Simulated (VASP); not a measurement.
A run of VASP 6.6.1:

The input POSCAR:

```
SrMg
1.0
    3.9123430000      0.0000000000      0.0000000000
    0.0000000000      3.9123430000      0.0000000000
    0.0000000000      0.0000000000      3.9123430000
Sr Mg
1 1
Direct
    0.5000000000      0.5000000000      0.5000000000
    0.0000000000      0.0000000000      0.0000000000
```

File INCAR.step1:

```
PREC = Accurate ; ENCUT = 520
EDIFF = 1E-6 ; ISMEAR = -1
SIGMA = 0.1 ; LREAL = F
LASPH = T ; NELM = 100
ALGO = Normal ; ISIF = 2
LWAVE = F ; LCHARG = T
GGA = PE ; NBANDS = 13
```

KPOINTS.step1

```
regular mesh
0
Gamma
  9 9 9
```

Contents of INCAR.step2:

```
PREC = Accurate ; ENCUT = 520
EDIFF = 1E-6 ; ISMEAR = -5
SIGMA = 0.1 ; LREAL = F
LASPH = T ; NELM = 100
ALGO = Normal ; ISIF = 2
LWAVE = F ; LCHARG = F
GGA = PE ; LORBIT = 11
NBANDS = 13 ; NEDOS = 2001
ICHARG = 11
```

File KPOINTS.step2:

```
regular mesh
0
Gamma
  14 14 14
```

Potentials or basis: VASP PAW PBE potentials, release 64 (Sr_sv, Mg).

Launch:

```sh
$ cat potpaw_PBE.64/Sr_sv/POTCAR potpaw_PBE.64/Mg/POTCAR > POTCAR
$ cp INCAR.step1 INCAR
$ cp KPOINTS.step1 KPOINTS
$ mpirun -np 1 vasp_std > vasp.out
$ cp INCAR.step2 INCAR
$ cp KPOINTS.step2 KPOINTS
$ mpirun -np 1 vasp_std > vasp.out
```

Hardware: 1 thread of AMD EPYC 9R45 (Zen 5), with other jobs on the host.

Task: How long does it take, and how much memory?

Result: It took 36 s on 1 thread of AMD EPYC 9R45 (Zen 5), on a shared host, peak memory 0.21 GiB. Counts: scf iterations 7, k points 120.
